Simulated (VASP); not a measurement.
# TiRh (Pm-3m) in VASP: single point with r2SCAN

Aim: the single point of TiRh with r2SCAN.

Program: VASP 6.6.1. These are calculated values, not measurements. Logs are shortened: lines on timing, memory, paths and dates and some standing lists are left out, and cuts for length are marked.

### Step 1. The cell of the first run

The structure is cubic, space group Pm-3m (No. 221). Conventional cell: a = 3.089 Å, b = 3.089 Å, c = 3.089 Å, α = 90.00°, β = 90.00°, γ = 90.00°. Ti (site symmetry m-3m) has 8 Rh at 2.67 Å and 6 Ti at 3.09 Å within 3.5 Å. Rh (site symmetry m-3m) has 8 Ti at 2.67 Å and 6 Rh at 3.09 Å within 3.5 Å.

### Step 2. Single point, r2SCAN

Input file POSCAR:

```
TiRh
1.0
    3.0885255330      0.0000000000      0.0000000000
    0.0000000000      3.0885255330      0.0000000000
    0.0000000000      0.0000000000      3.0885255330
Ti Rh
1 1
Direct
    0.5000000000      0.5000000000      0.5000000000
    0.0000000000      0.0000000000      0.0000000000
```

Input file INCAR.step1:

```
ALGO = Normal
EDIFF = 1E-5
ENCUT = 680
GGA = PE
GGA_COMPAT = False
ISMEAR = -1
LASPH = True
LCHARG = False
LREAL = False
LWAVE = True
NBANDS = 22
NELM = 120
PREC = Accurate
SIGMA = 0.05
```

Input file INCAR.step2:

```
ALGO = Normal
EDIFF = 1E-6
ENCUT = 680
GGA_COMPAT = False
ISIF = 2
ISMEAR = -1
ISTART = 1
LASPH = True
LCHARG = False
LMIXTAU = True
LREAL = False
LWAVE = False
METAGGA = R2SCAN
NBANDS = 22
NELM = 120
PREC = Accurate
SIGMA = 0.05
```

Input file KPOINTS:

```
k-points
0
Gamma
  7 7 7
```

Potentials or basis: VASP PAW PBE potentials, release 64 (Ti_sv, Rh_sv_GW).

Launch:

```
$ cat potpaw_PBE.64/Ti_sv/POTCAR potpaw_PBE.64/Rh_sv_GW/POTCAR > POTCAR
$ cp INCAR.step1 INCAR
$ mpirun -np 1 vasp_std > vasp.out
$ cp INCAR.step2 INCAR
$ mpirun -np 1 vasp_std > vasp.out
```

OUTCAR:

```text
EDIFF = 1E-6
   ENCUT = 680
   ISIF = 2
   ISMEAR = -1
   ISTART = 1
   LASPH = True
   LREAL = False
   METAGGA = R2SCAN
   NELM = 120
   PREC = Accurate

 ion  position               nearest neighbor table
   1  0.500  0.500  0.500-   2 2.67   2 2.67   2 2.67   2 2.67   2 2.67   2 2.67   2 2.67   2 2.67

   2  0.000  0.000  0.000-   1 2.67   1 2.67   1 2.67   1 2.67   1 2.67   1 2.67   1 2.67   1 2.67

  LATTYP: Found a simple cubic cell.
 ALAT       =     3.0885255330

  Lattice vectors:

 A1 = (   3.0885255330,   0.0000000000,   0.0000000000)
 A2 = (   0.0000000000,   3.0885255330,   0.0000000000)
 A3 = (   0.0000000000,   0.0000000000,   3.0885255330)

Analysis of symmetry for initial positions (statically):
=====================================================================
 Subroutine PRICEL returns:
 Original cell was already a primitive cell.

 Routine SETGRP: Setting up the symmetry group for a
 simple cubic supercell.

 Subroutine GETGRP returns: Found 48 space group operations
 (whereof 48 operations were pure point group operations)
 out of a pool of 48 trial point group operations.

The static configuration has the point symmetry O_h .

Analysis of symmetry for dynamics (positions and initial velocities):
=====================================================================
 Subroutine PRICEL returns:
 Original cell was already a primitive cell.

 Routine SETGRP: Setting up the symmetry group for a
 simple cubic supercell.

 Subroutine GETGRP returns: Found 48 space group operations
 (whereof 48 operations were pure point group operations)
 out of a pool of 48 trial point group operations.

The dynamic configuration has the point symmetry O_h .

 Subroutine INISYM returns: Found 48 space group operations
 (whereof 48 operations are pure point group operations),
 and found     1 'primitive' translations

----------------------------------------------------------------------------------------

                                     Primitive cell

  volume of cell :      29.4614

  direct lattice vectors                    reciprocal lattice vectors
     3.088525533  0.000000000  0.000000000     0.323779094  0.000000000  0.000000000
     0.000000000  3.088525533  0.000000000     0.000000000  0.323779094  0.000000000
     0.000000000  0.000000000  3.088525533     0.000000000  0.000000000  0.323779094

  length of vectors
     3.088525533  3.088525533  3.088525533     0.323779094  0.323779094  0.323779094

  position of ions in fractional coordinates (direct lattice)
     0.500000000  0.500000000  0.500000000
     0.000000000  0.000000000  0.000000000

  ion indices of the primitive-cell ions
   primitive index   ion index
                 1           1
                 2           2

----------------------------------------------------------------------------------------

 KPOINTS: k-points

Automatic generation of k-mesh.
 Grid dimensions read from file:
 generate k-points for:    7    7    7

 Generating k-lattice:

  Cartesian coordinates                     Fractional coordinates (reciprocal lattice)
     0.046254156  0.000000000  0.000000000     0.142857143  0.000000000  0.000000000
     0.000000000  0.046254156  0.000000000     0.000000000  0.142857143  0.000000000
     0.000000000  0.000000000  0.046254156     0.000000000  0.000000000  0.142857143

  Length of vectors
     0.046254156  0.046254156  0.046254156

  Shift w.r.t. Gamma in fractional coordinates (k-lattice)
     0.000000000  0.000000000  0.000000000

 Subroutine IBZKPT returns following result:
 ===========================================

 Found     20 irreducible k-points:

 Following reciprocal coordinates:
            Coordinates               Weight
  0.000000  0.000000  0.000000      1.000000
  0.142857  0.000000  0.000000      6.000000
  0.285714  0.000000  0.000000      6.000000
  0.428571  0.000000  0.000000      6.000000
  0.142857  0.142857  0.000000     12.000000
  0.285714  0.142857  0.000000     24.000000
[... 12 lines left out ...]
  0.428571  0.428571  0.285714     24.000000
  0.428571  0.428571  0.428571      8.000000
   k-points           NKPTS =     20   k-points in BZ     NKDIM =     20   number of bands    NBANDS=     22
   number of dos      NEDOS =    301   number of ions     NIONS =      2
   total plane-waves  NPLWV =  21952
   dimension x,y,z NGX =    28 NGY =   28 NGZ =   28
   dimension x,y,z NGXF=    56 NGYF=   56 NGZF=   56
   ions per type =               1   1
   NGX,Y,Z   is equivalent  to a cutoff of  15.07, 15.07, 15.07 a.u.
   NGXF,Y,Z  is equivalent  to a cutoff of  30.14, 30.14, 30.14 a.u.
 SYSTEM =  unknown system
   PREC   = accura    normal or accurate (medium, high low for compatibility)
   ISTART =      1    job   : 0-new  1-cont  2-samecut
   ICHARG =      0    charge: 1-file 2-atom 10-const
   ISPIN  =      1    spin polarized calculation?
   LNONCOLLINEAR =      F non collinear calculations
   LSORBIT =      F    spin-orbit coupling
   LASPH  =      T    aspherical Exc in radial PAW
   ENCUT  =  680.0 eV  49.98 Ry    7.07 a.u.   6.57  6.57  6.57*2*pi/ulx,y,z
   NELM   =    120;   NELMIN=  2; NELMDL=  0     # of ELM steps
   EDIFF  = 0.1E-05   stopping-criterion for ELM
   LREAL  =      F    real-space projection
[... 7 lines left out ...]
   TEBEG  =    0.0;   TEEND  =   0.0 temperature during run
   PSTRESS=    0.0 pullay stress
   NELECT =      29.0000    total number of electrons
   NUPDOWN=      -1.0000    fix difference up-down
   EMIN   =  10.00;   EMAX   =-10.00  energy-range for DOS
   EFERMI =   0.00;   METHOD = LEGACY
   ISMEAR =    -1;   SIGMA  =   0.05  broadening in eV -4-tet -1-fermi 0-gaus
   EFERMI_NEDOS =   21; number of points for ismear=-14 and -15
   IALGO  =     38    algorithm
   IMIX   =      4    mixing-type and parameters
     AMIX     =   0.40;   BMIX     =  1.00
     AMIX_MAG =   1.60;   BMIX_MAG =  1.00
  volume/ion in A,a.u.               =      14.73        99.41
  Fermi-wavevector in a.u.,A,eV,Ry     =   1.628507  3.077432 36.083128  2.652035
  Thomas-Fermi vector in A             =   2.721126
   LORBIT       =      0    0 simple, 1 ext, 2 COOP (PROOUT), +10 PAW based schemes
   METAGGA = R2SCAN    functional components
   LHFCALC =     F    Hartree Fock is set to
   AEXX    =    0.0000 exact exchange contribution
   IVDW    =     0    specifies the selected vdW correction
   LEPSILON=     F    determine dielectric tensor
   LRPA    =     F    only Hartree local field effects (RPA)
 non-spin polarized calculation
  energy-cutoff  :      680.00
  volume of cell :       29.46
 maximum number of plane-waves:      1213
 NGX is ok and might be reduce to    28
   NGX = 13   NGY = 13   NGZ = 13

 number of electron      28.9999995 magnetization

 Free energy of the ion-electron system (eV)
  ---------------------------------------------------
  ext. energy  EPLUGINS =         0.00000000
  ---------------------------------------------------
  free energy    TOTEN  =       -37.77604836 eV

  energy without entropy =      -37.74224352  energy(sigma->0) =      -37.75914594

 E-fermi :  10.6597     XC(G=0): -14.0740

 val. band max:       10.6560073836   @ k =   0.4286   0.2857   0.2857
 cond. band min:      10.6827517303   @ k =   0.2857   0.1429   0.0000
 fundamental gap:      0.0267443467
 Fermi energy:        10.6596970413

 k-point     1 :       0.0000    0.0000    0.0000
  band No.  band energies     occupation
      1     -70.7376      2.00000
      2     -49.3776      2.00000
      3     -37.7902      2.00000
      4     -37.7902      2.00000
      5     -37.7902      2.00000
      6     -24.4637      2.00000
[... 14 lines left out ...]
     21      19.6533      0.00000
     22      19.6533      0.00000

 k-point     2 :       0.1429    0.0000    0.0000
  band No.  band energies     occupation
      1     -70.7362      2.00000
      2     -49.3744      2.00000
      3     -37.8079      2.00000
      4     -37.7880      2.00000
      5     -37.7880      2.00000
      6     -24.5082      2.00000
[... 14 lines left out ...]
     21      20.7392      0.00000
     22      20.7392      0.00000

 k-point     3 :       0.2857    0.0000    0.0000
  band No.  band energies     occupation
      1     -70.7332      2.00000
      2     -49.3674      2.00000
      3     -37.8475      2.00000
      4     -37.7830      2.00000
      5     -37.7830      2.00000
      6     -24.6072      2.00000
[... 14 lines left out ...]
     21      23.2089      0.00000
     22      23.2089      0.00000

 k-point     4 :       0.4286    0.0000    0.0000
  band No.  band energies     occupation
      1     -70.7308      2.00000
      2     -49.3618      2.00000
      3     -37.8791      2.00000
      4     -37.7790      2.00000
      5     -37.7790      2.00000
      6     -24.6856      2.00000
[... 14 lines left out ...]
     21      26.1041      0.00000
     22      26.1041      0.00000

 k-point     5 :       0.1429    0.1429    0.0000
  band No.  band energies     occupation
      1     -70.7349      2.00000
      2     -49.3711      2.00000
      3     -37.8087      2.00000
      4     -37.8039      2.00000
      5     -37.7859      2.00000
      6     -24.5125      2.00000
[... 317 lines left out ...]
 k-point    18 :       0.4286    0.2857    0.2857
  band No.  band energies     occupation
      1     -70.7224      2.00000
      2     -49.3342      2.00000
      3     -37.8761      2.00000
      4     -37.8392      2.00000
      5     -37.8361      2.00000
      6     -24.6444      2.00000
[... 14 lines left out ...]
     21      20.8858      0.00000
     22      20.9475      0.00000

 k-point    19 :       0.4286    0.4286    0.2857
  band No.  band energies     occupation
      1     -70.7201      2.00000
      2     -49.3267      2.00000
      3     -37.8733      2.00000
      4     -37.8731      2.00000
      5     -37.8331      2.00000
      6     -24.6388      2.00000
[... 14 lines left out ...]
     21      19.3684      0.00000
     22      20.9517      0.00000

 k-point    20 :       0.4286    0.4286    0.4286
  band No.  band energies     occupation
      1     -70.7178      2.00000
      2     -49.3196      2.00000
      3     -37.8686      2.00000
      4     -37.8677      2.00000
      5     -37.8677      2.00000
      6     -24.6400      2.00000
[... 14 lines left out ...]
     21      19.3420      0.00000
     22      19.7524      0.00000

------------------------ aborting loop because EDIFF is reached ----------------------------------------

  FORCE on cell =-STRESS in cart. coord.  units (eV):
  Direction    XX          YY          ZZ          XY          YZ          ZX
  --------------------------------------------------------------------------------------
  -------------------------------------------------------------------------------------
  Total        0.1118841      0.1118841      0.1118841     -0.0000000      0.0000000     -0.0000000
  in kB        6.0845077      6.0845077      6.0845077     -0.0000000      0.0000000     -0.0000000
  external PRESSURE =       6.0845077 kB  Pullay stress =       0.0000000 kB

 VOLUME and BASIS-vectors are now :
 -----------------------------------------------------------------------------
  energy-cutoff  :      680.00
  volume of cell :       29.46
      direct lattice vectors                 reciprocal lattice vectors
     3.088525533  0.000000000  0.000000000     0.323779094  0.000000000  0.000000000
     0.000000000  3.088525533  0.000000000     0.000000000  0.323779094  0.000000000
     0.000000000  0.000000000  3.088525533     0.000000000  0.000000000  0.323779094

 POSITION                                       TOTAL-FORCE (eV/Angst)
 -----------------------------------------------------------------------------------
      1.54426      1.54426      1.54426         0.000000      0.000000      0.000000
      0.00000      0.00000      0.00000         0.000000      0.000000      0.000000
 -----------------------------------------------------------------------------------
    total drift:                                0.000000      0.000000      0.000000

  FREE ENERGIE OF THE ION-ELECTRON SYSTEM (eV)
  ---------------------------------------------------
  free  energy   TOTEN  =       -37.7760483632 eV

  energy  without entropy=      -37.7422435227  energy(sigma->0) =      -37.75914594
```

It took 61 s on 1 thread of Intel Xeon Platinum 8488C (Sapphire Rapids), shared host; peak memory 0.19 GiB.

Results:

| Item | Value |
| --- | --- |
| Free energy | -37.7760 eV |
| Pressure | 0.6 GPa |
| Band gap on the k mesh | zero (an odd number of electrons rules out a gap without spin polarisation) |

Levels at points of the mesh, in eV from the Fermi level:
| k point | band 12 | band 13 | band 14 | band 15 | band 16 | band 17 |
| --- | --- | --- | --- | --- | --- | --- |
| (0.00, 0.00, 0.00) | -2.65 | -2.65 | -2.65 | 0.83 | 0.83 | 2.56 |

Caveat: the PAW data sets were made with another functional, which shifts forces and pressure a little.

The gap in the log of VASP goes by the Fermi energy; the results here count the filled bands.